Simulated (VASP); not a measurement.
# TiPd (P4/mmm) in VASP: further runs

The runs below take TiPd through single point, with PBEsol.

Everything below comes from runs of VASP 6.6.1. Logs are shortened: lines on timing, memory, paths and dates and some standing lists are left out, and cuts for length are marked.

## Step 1: The cell of the first run

The structure is tetragonal, space group P4/mmm (No. 123). The conventional cell has a = 2.629 Å, b = 2.629 Å, c = 3.802 Å, α = 90.00°, β = 90.00°, γ = 90.00°. Within 3.5 Å of Ti (site symmetry 4/mmm) lie 4 Ti at 2.63 Å and 8 Pd at 2.66 Å. Pd (site symmetry 4/mmm) has 4 Pd at 2.63 Å and 8 Ti at 2.66 Å within 3.5 Å.

## Step 2: Single point, PBEsol

Input file INCAR:

```
SYSTEM = TiPd
PREC = Accurate
ENCUT = 520
EDIFF = 1E-7
ISMEAR = -1
SIGMA = 0.05
LREAL = .FALSE.
LASPH = .TRUE.
NELM = 100
ALGO = Normal
ISIF = 2
LWAVE = .FALSE.
LCHARG = .FALSE.
GGA = PS
NBANDS = 18
```

Input file KPOINTS:

```
regular mesh
0
G
  6 6 5
  0 0 0
```

Input file POSCAR:

```
TiPd
1.0
    2.6291275315      0.0000000000      0.0000000000
    0.0000000000      2.6291275315      0.0000000000
    0.0000000000      0.0000000000      3.8018277505
Ti Pd
1 1
Direct
    0.0000000000      0.0000000000      0.0000000000
    0.5000000000      0.5000000000      0.5000000000
```

Potentials or basis: VASP PAW PBE potentials, release 64 (Ti_sv, Pd).

On the command line:

```bash
$ cat potpaw_PBE.64/Ti_sv/POTCAR potpaw_PBE.64/Pd/POTCAR > POTCAR
$ mpirun -np 1 vasp_std > vasp.out
```

OUTCAR:

```text
SYSTEM = TiPd
   PREC = Accurate
   ENCUT = 520
   EDIFF = 1E-7
   ISMEAR = -1
   LREAL = .FALSE.
   LASPH = .TRUE.
   NELM = 100
   ISIF = 2
   GGA = PS

 ion  position               nearest neighbor table
   1  0.000  0.000  0.000-   2 2.66   2 2.66   2 2.66   2 2.66   2 2.66   2 2.66   2 2.66   2 2.66

   2  0.500  0.500  0.500-   1 2.66   1 2.66   1 2.66   1 2.66   1 2.66   1 2.66   1 2.66   1 2.66

  LATTYP: Found a simple tetragonal cell.
 ALAT       =     2.6291275315
 C/A-ratio  =     1.4460415879

  Lattice vectors:

 A1 = (   2.6291275315,   0.0000000000,   0.0000000000)
 A2 = (   0.0000000000,   2.6291275315,   0.0000000000)
 A3 = (   0.0000000000,   0.0000000000,   3.8018277505)

Analysis of symmetry for initial positions (statically):
=====================================================================
 Subroutine PRICEL returns:
 Original cell was already a primitive cell.

 Routine SETGRP: Setting up the symmetry group for a
 simple tetragonal supercell.

 Subroutine GETGRP returns: Found 16 space group operations
 (whereof 16 operations were pure point group operations)
 out of a pool of 16 trial point group operations.

The static configuration has the point symmetry D_4h.

Analysis of symmetry for dynamics (positions and initial velocities):
=====================================================================
 Subroutine PRICEL returns:
 Original cell was already a primitive cell.

 Routine SETGRP: Setting up the symmetry group for a
 simple tetragonal supercell.

 Subroutine GETGRP returns: Found 16 space group operations
 (whereof 16 operations were pure point group operations)
 out of a pool of 16 trial point group operations.

The dynamic configuration has the point symmetry D_4h.

 Subroutine INISYM returns: Found 16 space group operations
 (whereof 16 operations are pure point group operations),
 and found     1 'primitive' translations

----------------------------------------------------------------------------------------

                                     Primitive cell

  volume of cell :      26.2794

  direct lattice vectors                    reciprocal lattice vectors
     2.629127532  0.000000000  0.000000000     0.380354315  0.000000000  0.000000000
     0.000000000  2.629127532  0.000000000     0.000000000  0.380354315  0.000000000
     0.000000000  0.000000000  3.801827751     0.000000000  0.000000000  0.263031380

[... 80 lines left out ...]
   LASPH  =      T    aspherical Exc in radial PAW
   ENCUT  =  520.0 eV  38.22 Ry    6.18 a.u.   4.89  4.89  7.07*2*pi/ulx,y,z
   NELM   =    100;   NELMIN=  2; NELMDL= -5     # of ELM steps
   EDIFF  = 0.1E-06   stopping-criterion for ELM
   LREAL  =      F    real-space projection
   EDIFFG = 0.1E-05   stopping-criterion for IOM
   NSW    =      0    number of steps for IOM
   IBRION =     -1    ionic relax: 0-MD 1-quasi-New 2-CG
   NFREE  =      0    steps in history (QN), initial steepest desc. (CG)
   ISIF   =      2    stress and relaxation
   ISYM   =      2    0-nonsym 1-usesym 2-fastsym
   POTIM  = 0.5000    time-step for ionic-motion
   TEBEG  =    0.0;   TEEND  =   0.0 temperature during run
   PSTRESS=    0.0 pullay stress
   NELECT =      22.0000    total number of electrons
   NUPDOWN=      -1.0000    fix difference up-down
   EMIN   =  10.00;   EMAX   =-10.00  energy-range for DOS
   EFERMI =   0.00;   METHOD = LEGACY
   ISMEAR =    -1;   SIGMA  =   0.05  broadening in eV -4-tet -1-fermi 0-gaus
   EFERMI_NEDOS =   21; number of points for ismear=-14 and -15
   IALGO  =     38    algorithm
   IMIX   =      4    mixing-type and parameters
     AMIX     =   0.40;   BMIX     =  1.00
     AMIX_MAG =   1.60;   BMIX_MAG =  1.00
  volume/ion in A,a.u.               =      13.14        88.67
  Fermi-wavevector in a.u.,A,eV,Ry     =   1.542921  2.915699 32.390118  2.380607
  Thomas-Fermi vector in A             =   2.648657
   LORBIT       =      0    0 simple, 1 ext, 2 COOP (PROOUT), +10 PAW based schemes
   GGA     = PS    functional components
   LHFCALC =     F    Hartree Fock is set to
   AEXX    =    0.0000 exact exchange contribution
   IVDW    =     0    specifies the selected vdW correction
   LEPSILON=     F    determine dielectric tensor
   LRPA    =     F    only Hartree local field effects (RPA)
 non-spin polarized calculation
  energy-cutoff  :      520.00
  volume of cell :       26.28
 maximum number of plane-waves:       728
 NGX is ok and might be reduce to    20
   NGX =  9   NGY =  9   NGZ = 15

 number of electron      22.0000000 magnetization

 Free energy of the ion-electron system (eV)
  ---------------------------------------------------
  ext. energy  EPLUGINS =         0.00000000
  ---------------------------------------------------
  free energy    TOTEN  =       -15.08971146 eV

  energy without entropy =      -15.07172230  energy(sigma->0) =      -15.08071688

 E-fermi :  12.1003     XC(G=0): -13.5965

 val. band max:       12.0797994833   @ k =   0.3333   0.3333   0.2000
 cond. band min:      12.1273097976   @ k =   0.1667   0.1667   0.2000
 fundamental gap:      0.0475103142
 Fermi energy:        12.1003129268

 k-point     1 :       0.0000    0.0000    0.0000
  band No.  band energies     occupation
      1     -44.3636      2.00000
      2     -20.7895      2.00000
      3     -20.2271      2.00000
      4     -20.2271      2.00000
      5       4.0584      2.00000
      6       5.7766      2.00000
[... 481 lines left out ...]
      5       5.9632      2.00000
      6       6.0926      2.00000
[... 10 lines left out ...]
     17      21.0545      0.00000
     18      22.6079      0.00000

 [... further k-points ...]

------------------------ aborting loop because EDIFF is reached ----------------------------------------

  FORCE on cell =-STRESS in cart. coord.  units (eV):
  Direction    XX          YY          ZZ          XY          YZ          ZX
  --------------------------------------------------------------------------------------
  -------------------------------------------------------------------------------------
  Total        4.8463718      4.8463718      4.8830745      0.0000000     -0.0000000      0.0000000
  in kB      295.4687579    295.4687579    297.7064152      0.0000000     -0.0000000      0.0000000
  external PRESSURE =     296.2146437 kB  Pullay stress =       0.0000000 kB

 VOLUME and BASIS-vectors are now :
 -----------------------------------------------------------------------------
  energy-cutoff  :      520.00
  volume of cell :       26.28
      direct lattice vectors                 reciprocal lattice vectors
     2.629127532  0.000000000  0.000000000     0.380354315  0.000000000  0.000000000
     0.000000000  2.629127532  0.000000000     0.000000000  0.380354315  0.000000000
     0.000000000  0.000000000  3.801827751     0.000000000  0.000000000  0.263031380

 POSITION                                       TOTAL-FORCE (eV/Angst)
 -----------------------------------------------------------------------------------
      0.00000      0.00000      0.00000         0.000000      0.000000      0.000000
      1.31456      1.31456      1.90091         0.000000      0.000000      0.000000
 -----------------------------------------------------------------------------------
    total drift:                               -0.000000      0.000000      0.000000

  FREE ENERGIE OF THE ION-ELECTRON SYSTEM (eV)
  ---------------------------------------------------
  free  energy   TOTEN  =       -15.0897114590 eV

  energy  without entropy=      -15.0717222980  energy(sigma->0) =      -15.08071688
```

OSZICAR:

```text
N       E                     dE             d eps       ncg     rms          rms(c)
DAV:   1     0.187992538818E+03    0.18799E+03   -0.11295E+04  1080   0.145E+03
DAV:   2    -0.723000807007E+01   -0.19522E+03   -0.18887E+03  1140   0.372E+02
DAV:   3    -0.164815826808E+02   -0.92516E+01   -0.91404E+01  1380   0.814E+01
DAV:   4    -0.166889598566E+02   -0.20738E+00   -0.20653E+00  1254   0.109E+01
DAV:   5    -0.166954567393E+02   -0.64969E-02   -0.64951E-02  1286   0.178E+00    0.149E+01
DAV:   6    -0.151680382335E+02    0.15274E+01   -0.41298E+00  1172   0.220E+01    0.458E+00
DAV:   7    -0.151030687887E+02    0.64969E-01   -0.46382E-01  1200   0.571E+00    0.204E+00
DAV:   8    -0.150944955017E+02    0.85733E-02   -0.15722E-01  1338   0.332E+00    0.149E+00
DAV:   9    -0.150916097359E+02    0.28858E-02   -0.89596E-02  1190   0.325E+00    0.255E-01
DAV:  10    -0.150897700247E+02    0.18397E-02   -0.50070E-03  1256   0.771E-01    0.770E-02
DAV:  11    -0.150897251869E+02    0.44838E-04   -0.78329E-04  1540   0.231E-01    0.365E-02
DAV:  12    -0.150897174789E+02    0.77080E-05   -0.39403E-05  1174   0.521E-02    0.197E-02
DAV:  13    -0.150897119623E+02    0.55165E-05   -0.19326E-05  1148   0.382E-02    0.842E-03
DAV:  14    -0.150897113724E+02    0.58998E-06   -0.17615E-06  1206   0.144E-02    0.159E-03
DAV:  15    -0.150897115095E+02   -0.13710E-06   -0.12392E-07   890   0.261E-03    0.819E-04
DAV:  16    -0.150897114590E+02    0.50470E-07   -0.24297E-08   630   0.156E-03
   1 F= -.15089711E+02 E0= -.15080717E+02  d E =-.179892E-01
```

stdout:

```text
POSCAR found type information on POSCAR TiPd
 POSCAR found :  2 types and       2 ions
 scaLAPACK will be used
 -----------------------------------------------------------------------------
|                                                                             |
|                                                                             |
|     You enforced a specific xc type in the INCAR file but a different       |
|     I HOPE YOU KNOW WHAT YOU ARE DOING!                                     |
|                                                                             |
 -----------------------------------------------------------------------------

 LDA part: xc-table for (Slater+PW92), standard interpolation
 POSCAR, INCAR and KPOINTS ok, starting setup
 FFT: planning ... GRIDC
 FFT: planning ... GRID_SOFT
 FFT: planning ... GRID
 WAVECAR not read
 entering main loop
```

It took 24 s on 1 thread of Intel Xeon Platinum 8259CL at 2.50GHz (Skylake/Cascade Lake), shared host; peak memory 0.14 GiB.

Results:

| Property | Result |
| --- | --- |
| Free energy | -15.0897 eV |
| Pressure | 29.6 GPa |
| Band gap on the k mesh | zero (bands 11 and 12 overlap by 4.12 eV) |

Caveat: the k points lie up to 0.40 Å⁻¹ apart, too coarse for converged energies and pressures of a metal; the PAW data sets were made with another functional, which shifts forces and pressure a little.

## Step 3: Single point, PBEsol

This run uses another cell than the first one, of 12.56 Å³/atom.

Input file INCAR:

```
SYSTEM = TiPd
  PREC = Accurate
  ENCUT = 520
  EDIFF = 1E-6
  ISMEAR = -1
  SIGMA = 0.05
  LREAL = .FALSE.
  LASPH = .TRUE.
  NELM = 100
  ALGO = Normal
  ISIF = 2
  LWAVE = .FALSE.
  LCHARG = .FALSE.
  GGA = PS
  NBANDS = 18
```

KPOINTS is that of step 2.

Input file POSCAR:

```
TiPd
1.0
    2.5880855561      0.0000000000      0.0000000000
    0.0000000000      2.5880855561      0.0000000000
    0.0000000000      0.0000000000      3.7498088660
Ti Pd
1 1
Direct
    0.0000000000      0.0000000000      0.0000000000
    0.5000000000      0.5000000000      0.5000000000
```

Potentials or basis: VASP PAW PBE potentials, release 64 (Ti_sv, Pd).

On the command line:

```bash
$ cat potpaw_PBE.64/Ti_sv/POTCAR potpaw_PBE.64/Pd/POTCAR > POTCAR
$ mpirun -np 1 vasp_std > vasp.out
```

OUTCAR:

```text
SYSTEM = TiPd
   PREC = Accurate
   ENCUT = 520
   EDIFF = 1E-6
   ISMEAR = -1
   LREAL = .FALSE.
   LASPH = .TRUE.
   NELM = 100
   ISIF = 2
   GGA = PS

 ion  position               nearest neighbor table
   1  0.000  0.000  0.000-   2 2.62   2 2.62   2 2.62   2 2.62   2 2.62   2 2.62   2 2.62   2 2.62

   2  0.500  0.500  0.500-   1 2.62   1 2.62   1 2.62   1 2.62   1 2.62   1 2.62   1 2.62   1 2.62

  LATTYP: Found a simple tetragonal cell.
 ALAT       =     2.5880855561
 C/A-ratio  =     1.4488736113

  Lattice vectors:

 A1 = (   2.5880855561,   0.0000000000,   0.0000000000)
 A2 = (   0.0000000000,   2.5880855561,   0.0000000000)
 A3 = (   0.0000000000,   0.0000000000,   3.7498088660)

Analysis of symmetry for initial positions (statically):
=====================================================================
 Subroutine PRICEL returns:
 Original cell was already a primitive cell.

 Routine SETGRP: Setting up the symmetry group for a
 simple tetragonal supercell.

 Subroutine GETGRP returns: Found 16 space group operations
 (whereof 16 operations were pure point group operations)
[... 160 lines left out ...]
  free energy    TOTEN  =       -14.82189865 eV

  energy without entropy =      -14.80452321  energy(sigma->0) =      -14.81321093

 E-fermi :  12.8329     XC(G=0): -13.8651

 val. band max:       12.8000599821   @ k =   0.3333   0.3333   0.2000
 cond. band min:      12.8358996920   @ k =   0.5000   0.5000   0.2000
 fundamental gap:      0.0358397099
 Fermi energy:        12.8328807224

 k-point     1 :       0.0000    0.0000    0.0000
  band No.  band energies     occupation
      1     -43.5506      2.00000
      2     -19.9864      2.00000
      3     -19.3508      2.00000
      4     -19.3508      2.00000
      5       4.5574      2.00000
      6       6.1835      2.00000
[... 481 lines left out ...]
      5       6.4014      2.00000
      6       6.5143      2.00000
[... 10 lines left out ...]
     17      22.2975      0.00000
     18      23.9698      0.00000

 [... further k-points ...]

------------------------ aborting loop because EDIFF is reached ----------------------------------------

  FORCE on cell =-STRESS in cart. coord.  units (eV):
  Direction    XX          YY          ZZ          XY          YZ          ZX
  --------------------------------------------------------------------------------------
  -------------------------------------------------------------------------------------
  Total        6.9791128      6.9791128      7.0130875      0.0000000      0.0000000     -0.0000000
  in kB      445.1889820    445.1889820    447.3561895      0.0000000      0.0000000     -0.0000000
  external PRESSURE =     445.9113845 kB  Pullay stress =       0.0000000 kB

 VOLUME and BASIS-vectors are now :
 -----------------------------------------------------------------------------
  energy-cutoff  :      520.00
  volume of cell :       25.12
      direct lattice vectors                 reciprocal lattice vectors
     2.588085556  0.000000000  0.000000000     0.386385990  0.000000000  0.000000000
     0.000000000  2.588085556  0.000000000     0.000000000  0.386385990  0.000000000
     0.000000000  0.000000000  3.749808866     0.000000000  0.000000000  0.266680259

 POSITION                                       TOTAL-FORCE (eV/Angst)
 -----------------------------------------------------------------------------------
      0.00000      0.00000      0.00000         0.000000      0.000000      0.000000
      1.29404      1.29404      1.87490         0.000000      0.000000      0.000000
 -----------------------------------------------------------------------------------
    total drift:                               -0.000000      0.000000      0.000000

  FREE ENERGIE OF THE ION-ELECTRON SYSTEM (eV)
  ---------------------------------------------------
  free  energy   TOTEN  =       -14.8218986499 eV

  energy  without entropy=      -14.8045232118  energy(sigma->0) =      -14.81321093
```

It took 17 s on 1 thread of Intel Xeon Platinum 8259CL at 2.50GHz (Skylake/Cascade Lake), shared host; peak memory 0.14 GiB.

What came out:

| Property | Result |
| --- | --- |
| Free energy | -14.8219 eV |
| Pressure | 44.6 GPa |
| Band gap on the k mesh | zero (bands 11 and 12 overlap by 4.41 eV) |

Levels at points of the mesh, in eV from the Fermi level:
```tsv
k point	band 8	band 9	band 10	band 11	band 12	band 13	band 14	band 15
(0.00, 0.00, 0.00)	-3.32	-3.32	-1.79	-0.84	0.64	3.17	3.67	3.67
(0.50, 0.00, 0.00)	-3.39	-2.88	-2.61	-1.37	-0.74	1.84	2.41	2.94
(0.50, 0.50, 0.00)	-5.86	-0.45	0.79	2.95	2.95	3.56	3.66	3.66
```

Caveat: the k points lie up to 0.40 Å⁻¹ apart, too coarse for converged energies and pressures of a metal; the PAW data sets were made with another functional, which shifts forces and pressure a little.

## Step 4: Single point, PBEsol

This run uses another cell than the first one, of 13.88 Å³/atom.

Input file INCAR:

```
SYSTEM = TiPd
PREC     = Accurate       ! precision mode
ENCUT    = 520            ! plane-wave cutoff, eV
EDIFF    = 1E-7           ! SCF threshold, eV
ISMEAR   = -1             ! smearing method
SIGMA    = 0.05           ! smearing width, eV
LREAL    = .False.        ! projectors in reciprocal space
LASPH    = .True.         ! aspherical terms in the spheres
NELM     = 100            ! most SCF steps
ALGO     = Normal         ! electronic algorithm
ISIF     = 2              ! what is computed and relaxed
LWAVE    = .False.        ! write WAVECAR
LCHARG   = .True.         ! write CHGCAR
GGA      = PS             ! functional
LELF     = .True.         ! ELF
LVHAR    = .True.       
NBANDS   = 18             ! bands
```

Input file KPOINTS:

```
Automatic mesh
0
Gamma
  6 6 5
  0 0 0
```

Input file POSCAR:

```
TiPd
1.0
    2.6806045956      0.0000000000      0.0000000000
    0.0000000000      2.6806045956      0.0000000000
    0.0000000000      0.0000000000      3.8646419218
Ti Pd
1 1
Direct
    0.0000000000      0.0000000000      0.0000000000
    0.5000000000      0.5000000000      0.5000000000
```

On the command line:

```bash
$ cat potpaw_PBE.64/Ti_sv/POTCAR potpaw_PBE.64/Pd/POTCAR > POTCAR
$ mpirun -np 1 vasp_std > vasp.out
```

It took 17 s on 1 thread of Intel Xeon Platinum 8259CL at 2.50GHz (Skylake/Cascade Lake), shared host; peak memory 0.14 GiB.

The run converged. Its results:

```
Free energy            : -15.2934 eV
Pressure               : 14.7 GPa
Band gap on the k mesh : zero (bands 11 and 12 overlap by 3.79 eV)
```

Stress tensor (GPa, compression positive):
```
14.67  0.00  0.00
 0.00 14.67  0.00
 0.00  0.00 14.81
```

Levels at points of the mesh, in eV from the Fermi level:
| k point | band 9 | band 10 | band 11 | band 12 | band 13 | band 14 |
| --- | --- | --- | --- | --- | --- | --- |
| (0.00, 0.00, 0.00) | -3.03 | -1.74 | -0.70 | 0.56 | 2.82 | 3.21 |
| (0.50, 0.00, 0.00) | -2.72 | -2.43 | -1.14 | -0.57 | 1.68 | 1.87 |
| (0.50, 0.50, 0.00) | -0.61 | 0.61 | 2.56 | 2.56 | 3.10 | 3.20 |

Caveat: the k points lie up to 0.39 Å⁻¹ apart, too coarse for converged energies and pressures of a metal; the PAW data sets were made with another functional, which shifts forces and pressure a little.

## Step 5: The runs side by side

| cell | gap on the mesh (eV) | pressure (GPa) |
| --- | --- | --- |
| a = 2.629, b = 2.629, c = 3.802 Å, 2 atoms | none | 29.6 |
| a = 2.588, b = 2.588, c = 3.750 Å, 2 atoms | none | 44.6 |
| a = 2.681, b = 2.681, c = 3.865 Å, 2 atoms | none | 14.7 |

Alike in all rows: task single point; level PBEsol; potentials or basis VASP PAW PBE potentials, release 64 (Ti_sv, Pd); no spin polarisation; k mesh 6 × 6 × 5; cutoff (eV) 520; smearing fermi-dirac 0.05 eV.

Caveats: all runs use coarse meshes; the PAW data sets were made with another functional, which shifts forces and pressure a little.

Total energies depend on the potentials used, so only differences within one code and one set of settings carry meaning.
